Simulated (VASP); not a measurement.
# BaTi2Bi2O (P4/mmm) in VASP: a series of runs, part 2 of 2

VASP 6.6.1. The steps go on from the part before.

### Step 4. Single point, PBEsol

Input file INCAR:

```
SYSTEM = BaTi2Bi2O
  PREC = Accurate
  ENCUT = 520
  EDIFF = 1E-6
  ISMEAR = 0
  SIGMA = 0.1
  LREAL = .FALSE.
  LASPH = .TRUE.
  NELM = 100
  ALGO = Normal
  ISIF = 2
  LWAVE = .FALSE.
  LCHARG = .FALSE.
  GGA = PS
  NBANDS = 44
```

Input file KPOINTS:

```
Automatic mesh
0
G
  6 6 3
  0 0 0
```

Input file POSCAR:

```
BaTi2Bi2O
1.0
    4.1153140000      0.0000000000      0.0000000000
    0.0000000000      4.1153140000      0.0000000000
    0.0000000000      0.0000000000      8.7072780000
Ba Ti Bi O
1 2 2 1
Direct
    0.5000000000      0.5000000000      0.5000000000
    0.0000000000      0.5000000000      0.0000000000
    0.5000000000      0.0000000000      0.0000000000
    0.0000000000      0.0000000000      0.2475640000
    0.0000000000      0.0000000000      0.7524360000
    0.5000000000      0.5000000000      0.0000000000
```

Potentials or basis: VASP PAW PBE potentials, release 64 (Ba_sv, Ti_sv, Bi_d, O).

Run with:

```console
$ cat potpaw_PBE.64/Ba_sv/POTCAR potpaw_PBE.64/Ti_sv/POTCAR potpaw_PBE.64/Bi_d/POTCAR potpaw_PBE.64/O/POTCAR > POTCAR
$ mpirun -np 1 vasp_std > vasp.out
```

OUTCAR:

```text
SYSTEM = BaTi2Bi2O
   PREC = Accurate
   ENCUT = 520
   EDIFF = 1E-6
   ISMEAR = 0
   LREAL = .FALSE.
   LASPH = .TRUE.
   NELM = 100
   ISIF = 2
   GGA = PS

 ion  position               nearest neighbor table
   1  0.500  0.500  0.500-   4 3.65   5 3.65   4 3.65   5 3.65   4 3.65   5 3.65   4 3.65   5 3.65

   2  0.000  0.500  0.000-   6 2.06   6 2.06   3 2.91   3 2.91   3 2.91   3 2.91   5 2.98   4 2.98
                             5 2.98   4 2.98
   3  0.500  0.000  0.000-   6 2.06   6 2.06   2 2.91   2 2.91   2 2.91   2 2.91   5 2.98   4 2.98
                             5 2.98   4 2.98
   4  0.000  0.000  0.248-   2 2.98   3 2.98   2 2.98   3 2.98   1 3.65   1 3.65   1 3.65   1 3.65

   5  0.000  0.000  0.752-   2 2.98   3 2.98   2 2.98   3 2.98   1 3.65   1 3.65   1 3.65   1 3.65

   6  0.500  0.500  0.000-   2 2.06   3 2.06   3 2.06   2 2.06

  LATTYP: Found a simple tetragonal cell.
 ALAT       =     4.1153140000
 C/A-ratio  =     2.1158234827

  Lattice vectors:

 A1 = (   4.1153140000,   0.0000000000,   0.0000000000)
 A2 = (   0.0000000000,   4.1153140000,   0.0000000000)
 A3 = (   0.0000000000,   0.0000000000,   8.7072780000)

Analysis of symmetry for initial positions (statically):
[... 182 lines left out ...]
 Fermi energy:         6.4534845320

 k-point     1 :       0.0000    0.0000    0.0000
  band No.  band energies     occupation
      1     -50.8305      2.00000
      2     -50.7428      2.00000
      3     -27.3564      2.00000
      4     -27.3564      2.00000
      5     -27.3486      2.00000
      6     -27.2650      2.00000
[... 929 lines left out ...]
     43       8.5237      0.00000
     44       9.7212      0.00000

------------------------ aborting loop because EDIFF is reached ----------------------------------------

  FORCE on cell =-STRESS in cart. coord.  units (eV):
  Direction    XX          YY          ZZ          XY          YZ          ZX
  --------------------------------------------------------------------------------------
  -------------------------------------------------------------------------------------
  Total       -3.4798777     -3.4798777     -2.9867102      0.0000000      0.0000000      0.0000000
  in kB      -37.8082175    -37.8082175    -32.4500448      0.0000000      0.0000000      0.0000000
  external PRESSURE =     -36.0221599 kB  Pullay stress =       0.0000000 kB

 VOLUME and BASIS-vectors are now :
 -----------------------------------------------------------------------------
  energy-cutoff  :      520.00
  volume of cell :      147.46
      direct lattice vectors                 reciprocal lattice vectors
     4.115314000  0.000000000  0.000000000     0.242994824  0.000000000  0.000000000
     0.000000000  4.115314000  0.000000000     0.000000000  0.242994824  0.000000000
     0.000000000  0.000000000  8.707278000     0.000000000  0.000000000  0.114846454

 POSITION                                       TOTAL-FORCE (eV/Angst)
 -----------------------------------------------------------------------------------
      2.05766      2.05766      4.35364         0.000000      0.000000      0.000000
      0.00000      2.05766      0.00000         0.000000      0.000000      0.000000
      2.05766      0.00000      0.00000         0.000000      0.000000      0.000000
      0.00000      0.00000      2.15561         0.000000      0.000000     -0.227297
      0.00000      0.00000      6.55167        -0.000000     -0.000000      0.227297
      2.05766      2.05766      0.00000         0.000000      0.000000      0.000000
 -----------------------------------------------------------------------------------
    total drift:                                0.000000      0.000000     -0.000000

  FREE ENERGIE OF THE ION-ELECTRON SYSTEM (eV)
  ---------------------------------------------------
  free  energy   TOTEN  =       -40.3147670832 eV

  energy  without entropy=      -40.2955357827  energy(sigma->0) =      -40.30515143
```

OSZICAR:

```text
N       E                     dE             d eps       ncg     rms          rms(c)
DAV:   1     0.930674753767E+03    0.93067E+03   -0.34836E+04  1760   0.184E+03
DAV:   2     0.961078727282E+02   -0.83457E+03   -0.81440E+03  1792   0.546E+02
DAV:   3    -0.356622883927E+02   -0.13177E+03   -0.12889E+03  2708   0.212E+02
DAV:   4    -0.456285672769E+02   -0.99663E+01   -0.98647E+01  2808   0.512E+01
DAV:   5    -0.462680411159E+02   -0.63947E+00   -0.63852E+00  2608   0.953E+00    0.182E+01
DAV:   6    -0.435042576115E+02    0.27638E+01   -0.68318E+01  2568   0.378E+01    0.132E+01
DAV:   7    -0.406192045041E+02    0.28851E+01   -0.24428E+01  2380   0.243E+01    0.611E+00
DAV:   8    -0.403782278454E+02    0.24098E+00   -0.20989E+00  2176   0.656E+00    0.251E+00
DAV:   9    -0.403436403142E+02    0.34588E-01   -0.94948E-01  2520   0.458E+00    0.180E+00
DAV:  10    -0.403143968940E+02    0.29243E-01   -0.20181E-01  2448   0.243E+00    0.627E-01
DAV:  11    -0.403149921437E+02   -0.59525E-03   -0.23163E-02  2388   0.712E-01    0.259E-01
DAV:  12    -0.403147969307E+02    0.19521E-03   -0.43600E-03  2548   0.294E-01    0.529E-02
DAV:  13    -0.403147537263E+02    0.43204E-04   -0.29671E-04  2460   0.978E-02    0.284E-02
DAV:  14    -0.403147670427E+02   -0.13316E-04   -0.64068E-05  2608   0.423E-02    0.698E-03
DAV:  15    -0.403147674237E+02   -0.38105E-06   -0.11395E-05  2212   0.206E-02    0.576E-03
DAV:  16    -0.403147670832E+02    0.34049E-06   -0.31880E-06  1784   0.101E-02
   1 F= -.40314767E+02 E0= -.40305151E+02  d E =-.192313E-01
```

It took 4.5 min on 1 thread of Intel Xeon 8259CL, shared host; peak memory 0.34 GiB.

What came out:

| Item | Value |
| --- | --- |
| Free energy | -40.3148 eV |
| Pressure | -3.6 GPa |
| Largest force | 0.227 eV/Å |
| Band gap on the k mesh | zero (bands 35 and 36 overlap by 0.55 eV) |

Forces on the atoms (eV/Å):
```
Ba   0.000  0.000  0.000
Ti   0.000  0.000  0.000
Ti   0.000  0.000  0.000
Bi   0.000  0.000 -0.227
Bi   0.000  0.000  0.227
O    0.000  0.000  0.000
```

Caveat: the cell stands under tension; the PAW data sets were made with another functional, which shifts forces and pressure a little; spin-orbit coupling is left out, which moves the levels of the heavy elements.

### Step 5. Single point, PBEsol

Input file INCAR:

```
SYSTEM = BaTi2Bi2O
PREC     = Accurate       ! precision mode
ENCUT    = 520            ! plane-wave cutoff, eV
EDIFF    = 1E-6           ! SCF threshold, eV
ISMEAR   = 0              ! smearing method
SIGMA    = 0.05           ! smearing width, eV
LREAL    = .False.        ! projectors in reciprocal space
LASPH    = .True.         ! aspherical terms in the spheres
NELM     = 60             ! most SCF steps
ALGO     = Normal         ! electronic algorithm
ISIF     = 2              ! what is computed and relaxed
LWAVE    = .False.        ! write WAVECAR
LCHARG   = .False.        ! write CHGCAR
GGA      = PS             ! functional
NBANDS   = 44             ! bands
```

Input file KPOINTS:

```
regular mesh
0
Gamma
  6 6 3
  0 0 0
```

POSCAR is that of step 4.

Potentials or basis: VASP PAW PBE potentials, release 64 (Ba_sv, Ti_sv, Bi_d, O).

Run with:

```console
$ cat potpaw_PBE.64/Ba_sv/POTCAR potpaw_PBE.64/Ti_sv/POTCAR potpaw_PBE.64/Bi_d/POTCAR potpaw_PBE.64/O/POTCAR > POTCAR
$ mpirun -np 1 vasp_std > vasp.out
```

OUTCAR:

```text
SYSTEM = BaTi2Bi2O
   PREC = Accurate
   ENCUT = 520
   EDIFF = 1E-6
   ISMEAR = 0
   LREAL = .False.
   LASPH = .True.
   NELM = 60
   ISIF = 2
   GGA = PS

 ion  position               nearest neighbor table
   1  0.500  0.500  0.500-   4 3.65   5 3.65   4 3.65   5 3.65   4 3.65   5 3.65   4 3.65   5 3.65

   2  0.000  0.500  0.000-   6 2.06   6 2.06   3 2.91   3 2.91   3 2.91   3 2.91   5 2.98   4 2.98
                             5 2.98   4 2.98
   3  0.500  0.000  0.000-   6 2.06   6 2.06   2 2.91   2 2.91   2 2.91   2 2.91   5 2.98   4 2.98
                             5 2.98   4 2.98
   4  0.000  0.000  0.248-   2 2.98   3 2.98   2 2.98   3 2.98   1 3.65   1 3.65   1 3.65   1 3.65

   5  0.000  0.000  0.752-   2 2.98   3 2.98   2 2.98   3 2.98   1 3.65   1 3.65   1 3.65   1 3.65

   6  0.500  0.500  0.000-   2 2.06   3 2.06   3 2.06   2 2.06

  LATTYP: Found a simple tetragonal cell.
 ALAT       =     4.1153140000
 C/A-ratio  =     2.1158234827

  Lattice vectors:

 A1 = (   4.1153140000,   0.0000000000,   0.0000000000)
 A2 = (   0.0000000000,   4.1153140000,   0.0000000000)
 A3 = (   0.0000000000,   0.0000000000,   8.7072780000)

Analysis of symmetry for initial positions (statically):
=====================================================================
 Subroutine PRICEL returns:
 Original cell was already a primitive cell.

 Routine SETGRP: Setting up the symmetry group for a
 simple tetragonal supercell.

 Subroutine GETGRP returns: Found 16 space group operations
 (whereof 16 operations were pure point group operations)
 out of a pool of 16 trial point group operations.

The static configuration has the point symmetry D_4h.

Analysis of symmetry for dynamics (positions and initial velocities):
=====================================================================
 Subroutine PRICEL returns:
 Original cell was already a primitive cell.

 Routine SETGRP: Setting up the symmetry group for a
 simple tetragonal supercell.

[... 129 lines left out ...]
  Fermi-wavevector in a.u.,A,eV,Ry     =   1.277060  2.413294 22.189509  1.630883
  Thomas-Fermi vector in A             =   2.409681
   LORBIT       =      0    0 simple, 1 ext, 2 COOP (PROOUT), +10 PAW based schemes
   GGA     = PS    functional components
   LHFCALC =     F    Hartree Fock is set to
   AEXX    =    0.0000 exact exchange contribution
   IVDW    =     0    specifies the selected vdW correction
   LEPSILON=     F    determine dielectric tensor
   LRPA    =     F    only Hartree local field effects (RPA)
 non-spin polarized calculation
 Gauss-broadening in eV      SIGMA  =   0.05
  energy-cutoff  :      520.00
  volume of cell :      147.46
 maximum number of plane-waves:      3992
 NGX is ok and might be reduce to    32
   NGX = 15   NGY = 15   NGZ = 33

 number of electron      69.9999999 magnetization

 Free energy of the ion-electron system (eV)
  ---------------------------------------------------
  ext. energy  EPLUGINS =         0.00000000
  ---------------------------------------------------
  free energy    TOTEN  =       -40.30704514 eV

  energy without entropy =      -40.30122855  energy(sigma->0) =      -40.30413684

 E-fermi :   6.4398     XC(G=0): -10.2167

 val. band max:        6.4371774427   @ k =   0.5000   0.3333   0.0000
 cond. band min:       6.4993829980   @ k =   0.0000   0.0000   0.3333
 fundamental gap:      0.0622055553
 Fermi energy:         6.4397925322

 k-point     1 :       0.0000    0.0000    0.0000
  band No.  band energies     occupation
      1     -50.8321      2.00000
      2     -50.7444      2.00000
      3     -27.3583      2.00000
      4     -27.3583      2.00000
      5     -27.3496      2.00000
      6     -27.2661      2.00000
[... 929 lines left out ...]
     43       8.5234      0.00000
     44       9.7200      0.00000

------------------------ aborting loop because EDIFF is reached ----------------------------------------

  FORCE on cell =-STRESS in cart. coord.  units (eV):
  Direction    XX          YY          ZZ          XY          YZ          ZX
  --------------------------------------------------------------------------------------
  -------------------------------------------------------------------------------------
  Total       -3.4782499     -3.4782499     -2.9893574      0.0000000      0.0000000      0.0000000
  in kB      -37.7905317    -37.7905317    -32.4788066      0.0000000      0.0000000      0.0000000
  external PRESSURE =     -36.0199566 kB  Pullay stress =       0.0000000 kB

 VOLUME and BASIS-vectors are now :
 -----------------------------------------------------------------------------
  energy-cutoff  :      520.00
  volume of cell :      147.46
      direct lattice vectors                 reciprocal lattice vectors
     4.115314000  0.000000000  0.000000000     0.242994824  0.000000000  0.000000000
     0.000000000  4.115314000  0.000000000     0.000000000  0.242994824  0.000000000
     0.000000000  0.000000000  8.707278000     0.000000000  0.000000000  0.114846454

 POSITION                                       TOTAL-FORCE (eV/Angst)
 -----------------------------------------------------------------------------------
      2.05766      2.05766      4.35364        -0.000000     -0.000000      0.000000
      0.00000      2.05766      0.00000        -0.000000     -0.000000      0.000000
      2.05766      0.00000      0.00000        -0.000000     -0.000000      0.000000
      0.00000      0.00000      2.15561         0.000000     -0.000000     -0.228448
      0.00000      0.00000      6.55167        -0.000000      0.000000      0.228448
      2.05766      2.05766      0.00000        -0.000000     -0.000000      0.000000
 -----------------------------------------------------------------------------------
    total drift:                                0.000000      0.000000     -0.000000

  FREE ENERGIE OF THE ION-ELECTRON SYSTEM (eV)
  ---------------------------------------------------
  free  energy   TOTEN  =       -40.3070451358 eV

  energy  without entropy=      -40.3012285476  energy(sigma->0) =      -40.30413684
```

Run time: 4.6 min. Hardware: 1 thread of Intel Xeon 8259CL, shared host; peak memory 0.34 GiB.

Results:

| Property | Result |
| --- | --- |
| Free energy | -40.3070 eV |
| Pressure | -3.6 GPa |
| Largest force | 0.228 eV/Å |
| Band gap on the k mesh | zero (bands 35 and 36 overlap by 0.55 eV) |

Forces in eV/Å, atoms in the order of the input:
```
Ba   0.000  0.000  0.000
Ti   0.000  0.000  0.000
Ti   0.000  0.000  0.000
Bi   0.000  0.000 -0.228
Bi   0.000  0.000  0.228
O    0.000  0.000  0.000
```

Caveat: the cell stands under tension; the PAW data sets were made with another functional, which shifts forces and pressure a little; spin-orbit coupling is left out, which moves the levels of the heavy elements.

### Step 6. Summary

```tsv
smearing	gap on the mesh (eV)	pressure (GPa)	largest force (eV/Å)
gaussian 0.3 eV	none	-3.5	0.22
gaussian 0.2 eV	none	-3.6	0.22
gaussian 0.1 eV	none	-3.6	0.23
gaussian 0.05 eV	none	-3.6	0.23
```

Alike in all rows: task single point; level PBEsol; potentials or basis VASP PAW PBE potentials, release 64 (Ba_sv, Ti_sv, Bi_d, O); no spin polarisation; cell as given; k mesh 6 × 6 × 3; cutoff (eV) 520.

Caveats: the cell stands under tension; the PAW data sets were made with another functional, which shifts forces and pressure a little; spin-orbit coupling is left out, which moves the levels of the heavy elements; so wide a smearing shifts energies and pressures (at least some runs).

Absolute energies hang on the potentials; compare differences alone.
